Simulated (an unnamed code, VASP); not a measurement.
# PtS2: VASP beside the unnamed code, part 2 of 2

One calculation is typed for both programs; each brings its own data sets. How far apart do they land? The cell is taken from a series of runs on this material, whose earlier steps may have relaxed, scaled, displaced or heated it; both programs get it as it stands.

VASP 6.6.1 and the unnamed code.

So far: The structure; the unnamed code: zone-centre phonons, PBE with D3(BJ).

## Step 3: VASP: zone-centre phonons, PBE with D3(BJ)

Level of this step: PBE with D3(BJ); plane waves and PAW (S, Pt) (VASP).

The same cell, functional, mesh and smearing now go to VASP, with its own data sets.

Lines of VASP's logs that name or quote its potential files are left out.

Contents of INCAR:

```
SYSTEM = PtS2
PREC = Accurate
ENCUT = 500
EDIFF = 1E-08
NELM = 120
ISMEAR = 0
SIGMA = 0.01
LREAL = .FALSE.
ALGO = Normal
GGA = PE
IVDW = 12
NBANDS = 17
LASPH = .TRUE.
LORBIT = 11
LWAVE = .FALSE.
LCHARG = .FALSE.
ISIF = 2
IBRION = 6
NFREE = 2
POTIM = 0.015
NSW = 1
GGA_COMPAT = .FALSE.
KPAR = 2
```

Contents of POSCAR:

```
PtS2
1.0
    3.6189168230      0.0000000000      0.0000000000
   -1.8094584115      3.1340739029      0.0000000000
    0.0000000000      0.0000000000      4.5902062316
S Pt
2 1
Direct
    0.3333333333      0.6666666667      0.2586018717
    0.6666666667      0.3333333333      0.7413981283
    0.0000000000      0.0000000000      0.0000000000
```

Contents of KPOINTS:

```
Automatic mesh
0
Gamma
12 12 8
0 0 0
```

The projector-augmented-wave data sets are S and Pt (PBE family, release 64).

The run is started by

```
mpirun -np 2 vasp_std
```

Numbers of over 12 decimals in the logs are rounded to 6 here.

What it wrote:

```text
[banner, memory and clock lines left out]
running    2 mpi-ranks, on    1 nodes
 distrk:  each k-point on    1 cores,    2 groups
 distr:  one band on    1 cores,    1 groups

 POSCAR found type information on POSCAR S Pt
 POSCAR found :  2 types and       3 ions
 LDA part: xc-table for (Slater+PW92), standard interpolation
 POSCAR, INCAR and KPOINTS ok, starting setup
 FFT: planning ... GRIDC
 FFT: planning ... GRID_SOFT
 FFT: planning ... GRID
 WAVECAR not read
 entering main loop
       N       E                     dE             d eps       ncg     rms          rms(c)
DAV:   1     0.109004250288E+03    0.10900E+03   -0.10386E+04  4550   0.113E+03
DAV:   2    -0.116665732731E+02   -0.12067E+03   -0.11708E+03  5539   0.226E+02
DAV:   3    -0.165560389335E+02   -0.48895E+01   -0.48562E+01  5675   0.471E+01
DAV:   4    -0.166040865392E+02   -0.48048E-01   -0.48024E-01  5926   0.515E+00
DAV:   5    -0.166047889998E+02   -0.70246E-03   -0.70241E-03  5875   0.603E-01    0.176E+01
DAV:   6    -0.156063886453E+02    0.99840E+00   -0.71317E+00  4514   0.256E+01    0.124E+01
DAV:   7    -0.153279424709E+02    0.27845E+00   -0.13554E+00  4523   0.118E+01    0.579E+00
DAV:   8    -0.153145558822E+02    0.13387E-01   -0.74684E-02  5088   0.189E+00    0.137E+00
DAV:   9    -0.153111894299E+02    0.33665E-02   -0.94906E-03  5670   0.100E+00    0.235E-01
DAV:  10    -0.153113287408E+02   -0.13931E-03   -0.13426E-03  5419   0.240E-01    0.893E-02
DAV:  11    -0.153113790930E+02   -0.50352E-04   -0.52726E-05  5503   0.601E-02    0.437E-02
DAV:  12    -0.153113814598E+02   -0.23668E-05   -0.90459E-06  5590   0.264E-02    0.727E-03
DAV:  13    -0.153113822554E+02   -0.79561E-06   -0.86462E-07  5450   0.718E-03    0.302E-03
DAV:  14    -0.153113823240E+02   -0.68665E-07   -0.14249E-07  5582   0.294E-03    0.510E-04
DAV:  15    -0.153113823181E+02    0.59570E-08   -0.29642E-09  4504   0.429E-04
   1 F= -.16660510E+02 E0= -.16660501E+02  d E =-.192794E-04
[... from here on, the cycles between the ionic steps are left out ...]
   2 F= -.16659533E+02 E0= -.16659525E+02  d E =-.144110E-04
   3 F= -.16659533E+02 E0= -.16659525E+02  d E =-.144161E-04
   4 F= -.16658708E+02 E0= -.16658698E+02  d E =-.190074E-04
   5 F= -.16659880E+02 E0= -.16659870E+02  d E =-.196865E-04
   6 F= -.16658766E+02 E0= -.16658756E+02  d E =-.192560E-04
   7 F= -.16658766E+02 E0= -.16658756E+02  d E =-.192561E-04
   8 F= -.16658492E+02 E0= -.16658482E+02  d E =-.193469E-04
 Finite differences progress:
  Degree of freedom:   4/  4
  Displacement:        1/  2
  Total:               7/  8
 bond charge predicted
       N       E                     dE             d eps       ncg     rms          rms(c)
DAV:   1    -0.153036901382E+02    0.56747E-02   -0.48300E+00  4471   0.115E+01    0.533E-01
DAV:   2    -0.153101779072E+02   -0.64878E-02   -0.66842E-02  5433   0.185E+00    0.239E-01
DAV:   3    -0.153095480360E+02    0.62987E-03   -0.17740E-03  5646   0.278E-01    0.144E-01
DAV:   4    -0.153093582829E+02    0.18975E-03   -0.10499E-03  5194   0.176E-01    0.420E-02
DAV:   5    -0.153093676680E+02   -0.93851E-05   -0.40393E-05  5467   0.440E-02    0.167E-02
DAV:   6    -0.153093648168E+02    0.28513E-05   -0.11772E-05  5191   0.230E-02    0.726E-03
DAV:   7    -0.153093648983E+02   -0.81552E-07   -0.33863E-06  5693   0.114E-02    0.382E-03
DAV:   8    -0.153093648491E+02    0.49230E-07   -0.53086E-07  4839   0.429E-03    0.621E-04
DAV:   9    -0.153093648545E+02   -0.53753E-08   -0.12330E-08  4523   0.847E-04
   9 F= -.16658492E+02 E0= -.16658482E+02  d E =-.193471E-04
 Finite differences progress:
  Degree of freedom:   4/  4
  Displacement:        2/  2
  Total:               8/  8
```

From OUTCAR (step 3):

```text
ion  position               nearest neighbor table
   1  0.333  0.667  0.259-   3 2.40   3 2.40   3 2.40
   2  0.667  0.333  0.741-   3 2.40   3 2.40   3 2.40
   3  0.000  0.000  0.000-   1 2.40   2 2.40   1 2.40   2 2.40   2 2.40   1 2.40

  LATTYP: Found a hexagonal cell.
 ALAT       =     3.6189168230
 C/A-ratio  =     1.2683922997

 Subroutine GETGRP returns: Found 12 space group operations
 (whereof 12 operations were pure point group operations)

The static configuration has the point symmetry D_3d.

 Found    131 irreducible k-points:

   k-points           NKPTS =    131   k-points in BZ     NKDIM =    131   number of bands    NBANDS=     17

   dimension x,y,z NGX =    28 NGY =   28 NGZ =   36
   dimension x,y,z NGXF=    56 NGYF=   56 NGZF=   72

   ENCUT  =  500.0 eV  36.75 Ry    6.06 a.u.   6.60  6.60  8.37*2*pi/ulx,y,z

   NELECT =      22.0000    total number of electrons

 k-points in reciprocal lattice and weights: Automatic mesh
   0.00000000  0.00000000  0.00000000       0.001
   0.08333333  0.00000000  0.00000000       0.005
   0.16666667  0.00000000  0.00000000       0.005
   0.25000000  0.00000000  0.00000000       0.005
   0.33333333 -0.00000000  0.00000000       0.005
   0.41666667  0.00000000  0.00000000       0.005
   0.50000000  0.00000000  0.00000000       0.003
   0.08333333  0.08333333  0.00000000       0.005
   0.16666667  0.08333333  0.00000000       0.010
[...]
0.33333333  0.25000000  0.50000000       0.010
   0.33333333  0.33333333  0.50000000       0.002

 Edisp (eV)   -1.34913

 average (electrostatic) potential at core
       1 -84.8033       2 -84.8392       3 -67.6199

 E-fermi :   7.9337

 k-point     1 :       0.0000    0.0000    0.0000
  band No.  band energies     occupation
    ...
      6       3.7144      2.00000
      7       3.7144      2.00000
      8       5.4963      2.00000
      9       6.2617      2.00000
     10       6.2617      2.00000
     11       7.9871      0.00000
     12       8.9879      0.00000
     13       8.9879      0.00000
     14      11.4191      0.00000
     15      12.7769      0.00000
    ...

 k-point     2 :       0.0833    0.0000    0.0000
  band No.  band energies     occupation
    ...
      7       3.6456      2.00000
      8       5.2337      2.00000
      9       6.1648      2.00000
     10       6.2150      2.00000
     11       7.6887      2.00000
     12       9.0249      0.00000
     13       9.0441      0.00000
     14      11.9038      0.00000
     15      13.1140      0.00000
     16      15.0147      0.00000
    ...

 k-point     3 :       0.1667    0.0000    0.0000
  band No.  band energies     occupation
    ...
      7       3.4895      2.00000
      8       4.6825      2.00000
      9       5.9768      2.00000
     10       6.0241      2.00000
     11       7.0728      2.00000
     12       9.1749      0.00000
     13       9.1817      0.00000
     14      12.7736      0.00000
     15      13.7090      0.00000
     16      15.0212      0.00000
    ...

 Edisp (eV)   -1.34913

  Total      -0.94880    -0.94880    -0.09199    -0.00000    -0.00000     0.00000
  in kB     -29.19896   -29.19896    -2.83085    -0.00000    -0.00000     0.00000
  external pressure =      -20.41 kB  Pullay stress =        0.00 kB

  energy-cutoff  :      500.00
  volume of cell :       52.06
      direct lattice vectors                 reciprocal lattice vectors
     3.618916823  0.000000000  0.000000000     0.276325776  0.159536761  0.000000000
    -1.809458412  3.134073903  0.000000000     0.000000000  0.319073523  0.000000000
     0.000000000  0.000000000  4.590206232     0.000000000  0.000000000  0.217855135

 POSITION                                       TOTAL-FORCE (eV/Angst)
 -----------------------------------------------------------------------------------
     -0.00000      2.08938      1.18704         0.000000      0.000000     -0.172054
      1.80946      1.04469      3.40317        -0.000000     -0.000000     -0.097069
      0.00000      0.00000     -0.01500        -0.000000     -0.000000      0.269123
 -----------------------------------------------------------------------------------
    total drift:                                0.000000     -0.000000     -0.000124

  FREE ENERGIE OF THE ION-ELECTRON SYSTEM (eV)
  ---------------------------------------------------
  free  energy   TOTEN  =       -16.6584918757 eV

  energy  without entropy=      -16.6584725286  energy(sigma->0) =      -16.65848220

 Eigenvectors and eigenvalues of the dynamical matrix
 ----------------------------------------------------

   1 f  =    9.819158 THz    61.695592 2PiTHz  327.531871 cm-1    40.608758 meV
             X         Y         Z           dx          dy          dz
     -0.000000  2.089383  1.187036    -0.000000    0.000000   -0.707107
      1.809458  1.044691  3.403170    -0.000000    0.000000    0.707107
      0.000000  0.000000  0.000000     0.000000   -0.000000    0.000000

   2 f  =    9.533394 THz    59.900079 2PiTHz  317.999783 cm-1    39.426930 meV
             X         Y         Z           dx          dy          dz
     -0.000000  2.089383  1.187036     0.000000    0.000000   -0.613456
      1.809458  1.044691  3.403170     0.000000    0.000000   -0.613456
      0.000000  0.000000  0.000000     0.000000    0.000000    0.497337

   3 f  =    8.861669 THz    55.679508 2PiTHz  295.593456 cm-1    36.648901 meV
             X         Y         Z           dx          dy          dz
     -0.000000  2.089383  1.187036    -0.613393   -0.000149    0.000000
      1.809458  1.044691  3.403170    -0.613393   -0.000149   -0.000000
      0.000000  0.000000  0.000000     0.497492    0.000121    0.000000

   4 f  =    8.861669 THz    55.679508 2PiTHz  295.593456 cm-1    36.648901 meV
             X         Y         Z           dx          dy          dz
     -0.000000  2.089383  1.187036    -0.000149    0.613393    0.000000
      1.809458  1.044691  3.403170    -0.000149    0.613393   -0.000000
      0.000000  0.000000  0.000000     0.000121   -0.497492    0.000000

   5 f  =    8.593492 THz    53.994500 2PiTHz  286.648025 cm-1    35.539810 meV
             X         Y         Z           dx          dy          dz
     -0.000000  2.089383  1.187036    -0.707107    0.000033   -0.000000
      1.809458  1.044691  3.403170     0.707107   -0.000033    0.000000
      0.000000  0.000000  0.000000     0.000000    0.000000    0.000000

   6 f  =    8.593492 THz    53.994500 2PiTHz  286.648025 cm-1    35.539810 meV
             X         Y         Z           dx          dy          dz
     -0.000000  2.089383  1.187036     0.000033    0.707107   -0.000000
      1.809458  1.044691  3.403170    -0.000033   -0.707107    0.000000
      0.000000  0.000000  0.000000    -0.000000   -0.000000    0.000000

   7 f/i=    0.000742 THz     0.004662 2PiTHz    0.024750 cm-1     0.003069 meV
             X         Y         Z           dx          dy          dz
     -0.000000  2.089383  1.187036     0.000000   -0.000000    0.351670
      1.809458  1.044691  3.403170     0.000000   -0.000000    0.351670
      0.000000  0.000000  0.000000     0.000000   -0.000000    0.867557

   8 f/i=    0.000897 THz     0.005634 2PiTHz    0.029910 cm-1     0.003708 meV
             X         Y         Z           dx          dy          dz
     -0.000000  2.089383  1.187036     0.350479   -0.030229   -0.000000
      1.809458  1.044691  3.403170     0.350479   -0.030229   -0.000000
      0.000000  0.000000  0.000000     0.864260   -0.074542   -0.000000

   9 f/i=    0.000897 THz     0.005634 2PiTHz    0.029910 cm-1     0.003708 meV
             X         Y         Z           dx          dy          dz
     -0.000000  2.089383  1.187036     0.030229    0.350479    0.000000
      1.809458  1.044691  3.403170     0.030229    0.350479    0.000000
      0.000000  0.000000  0.000000     0.074542    0.864260    0.000000

 ELASTIC MODULI CONTR FROM IONIC RELAXATION (kBar)
 Direction    XX          YY          ZZ          XY          YZ          ZX
 --------------------------------------------------------------------------------
 XX        -619.6393   -407.1285   -622.9926     -0.0000    239.4771      0.0000
 YY        -407.1285   -619.6393   -622.9926      0.0000   -239.4771     -0.0000
 ZZ        -622.9926   -622.9926   -756.0030     -0.0000      0.0000      0.0000
 XY          -0.0000      0.0000     -0.0000   -106.2554      0.0000    239.4777
 YZ         239.4771   -239.4771      0.0000      0.0000   -539.7305     -0.0000
 ZX           0.0000     -0.0000      0.0000    239.4777     -0.0000   -539.7331
 --------------------------------------------------------------------------------

 total charge
# of ion       s       p       d       tot
------------------------------------------
    1        1.368   2.253   0.000   3.621
    2        1.368   2.253   0.000   3.621
    3        0.688   0.755   7.974   9.417
--------------------------------------------------
tot          3.423   5.261   7.974  16.658

[... 3 further parts left out ...]
```

CONTCAR:

```
PtS2
   1.00000000000000
     3.6189168230000002    0.0000000000000000    0.0000000000000000
    -1.8094584115000001    3.1340739029000000    0.0000000000000000
     0.0000000000000000    0.0000000000000000    4.5902062315999999
  S               Pt
     2     1
Direct
     0.3333333332999970    0.6666666667000030    0.2586018717000016
     0.6666666667000030    0.3333333332999970    0.7413981282999984
     0.0000000000000000    0.0000000000000000   -0.0032678270306760
```

Levels, forces or a CONTCAR printed for this step are those of its last displaced cell, not of the structure at rest.

## Step 4: Side by side

Known differences besides the potentials themselves: the data sets hold 30 valence electrons in the unnamed code (on its PAW soft_1 files) and 22 in VASP; the cutoff is 420 eV in the unnamed code and 500 eV in VASP; the unnamed code takes the dispersion share of the force constants at frozen C6 weights, VASP differentiates the full forces; VASP uses finite displacements, the unnamed code perturbation theory. Total energies have different zeros and are not compared.

Compared:

```csv
quantity,unnamed code,VASP,difference
optical mode 1 to 2 (cm⁻¹),285.6,286.6,-0.36 %
optical mode 3 to 4 (cm⁻¹),296.2,295.6,+0.22 %
optical mode 5 (cm⁻¹),317.9,318.0,-0.04 %
optical mode 6 (cm⁻¹),328.2,327.5,+0.22 %
```

Modes are paired by rising frequency, not by their patterns, so a pair may set unlike modes beside each other; they are those without the splitting of longitudinal modes.

## Step 5: Outcome

```yaml
r_m_s_difference_of_the_optical_zone_centre_modes_each_program_s_sorted_by_frequency_zone_centre_phonons_pbe_with_d3_bj: 0.76 cm⁻¹
```

The r.m.s. difference of the optical zone-centre modes, each program's sorted by frequency is 0.76 cm⁻¹ (zone-centre phonons, PBE with D3(BJ)). The data sets hold unlike numbers of valence electrons (30 in the unnamed code and 22 in VASP), so part of the differences may come from the potentials. How closely two codes agree says nothing of how well the functional describes the real material.

[Lines on the potential files, build, host, timing and source positions are cut from VASP's logs without a mark.]

[Logs are printed without paths, hosts, clocks, repeated set-up lines and the standing remarks that a program may print on its own settings, such as how far it seeks lower states.]

[Hosts, paths, dates, database ids (printed as entryN), source tags and the programs' standing remarks are cut or masked in the printed files.]

[VASP runs that did not converge can be left out without a line of their own.]
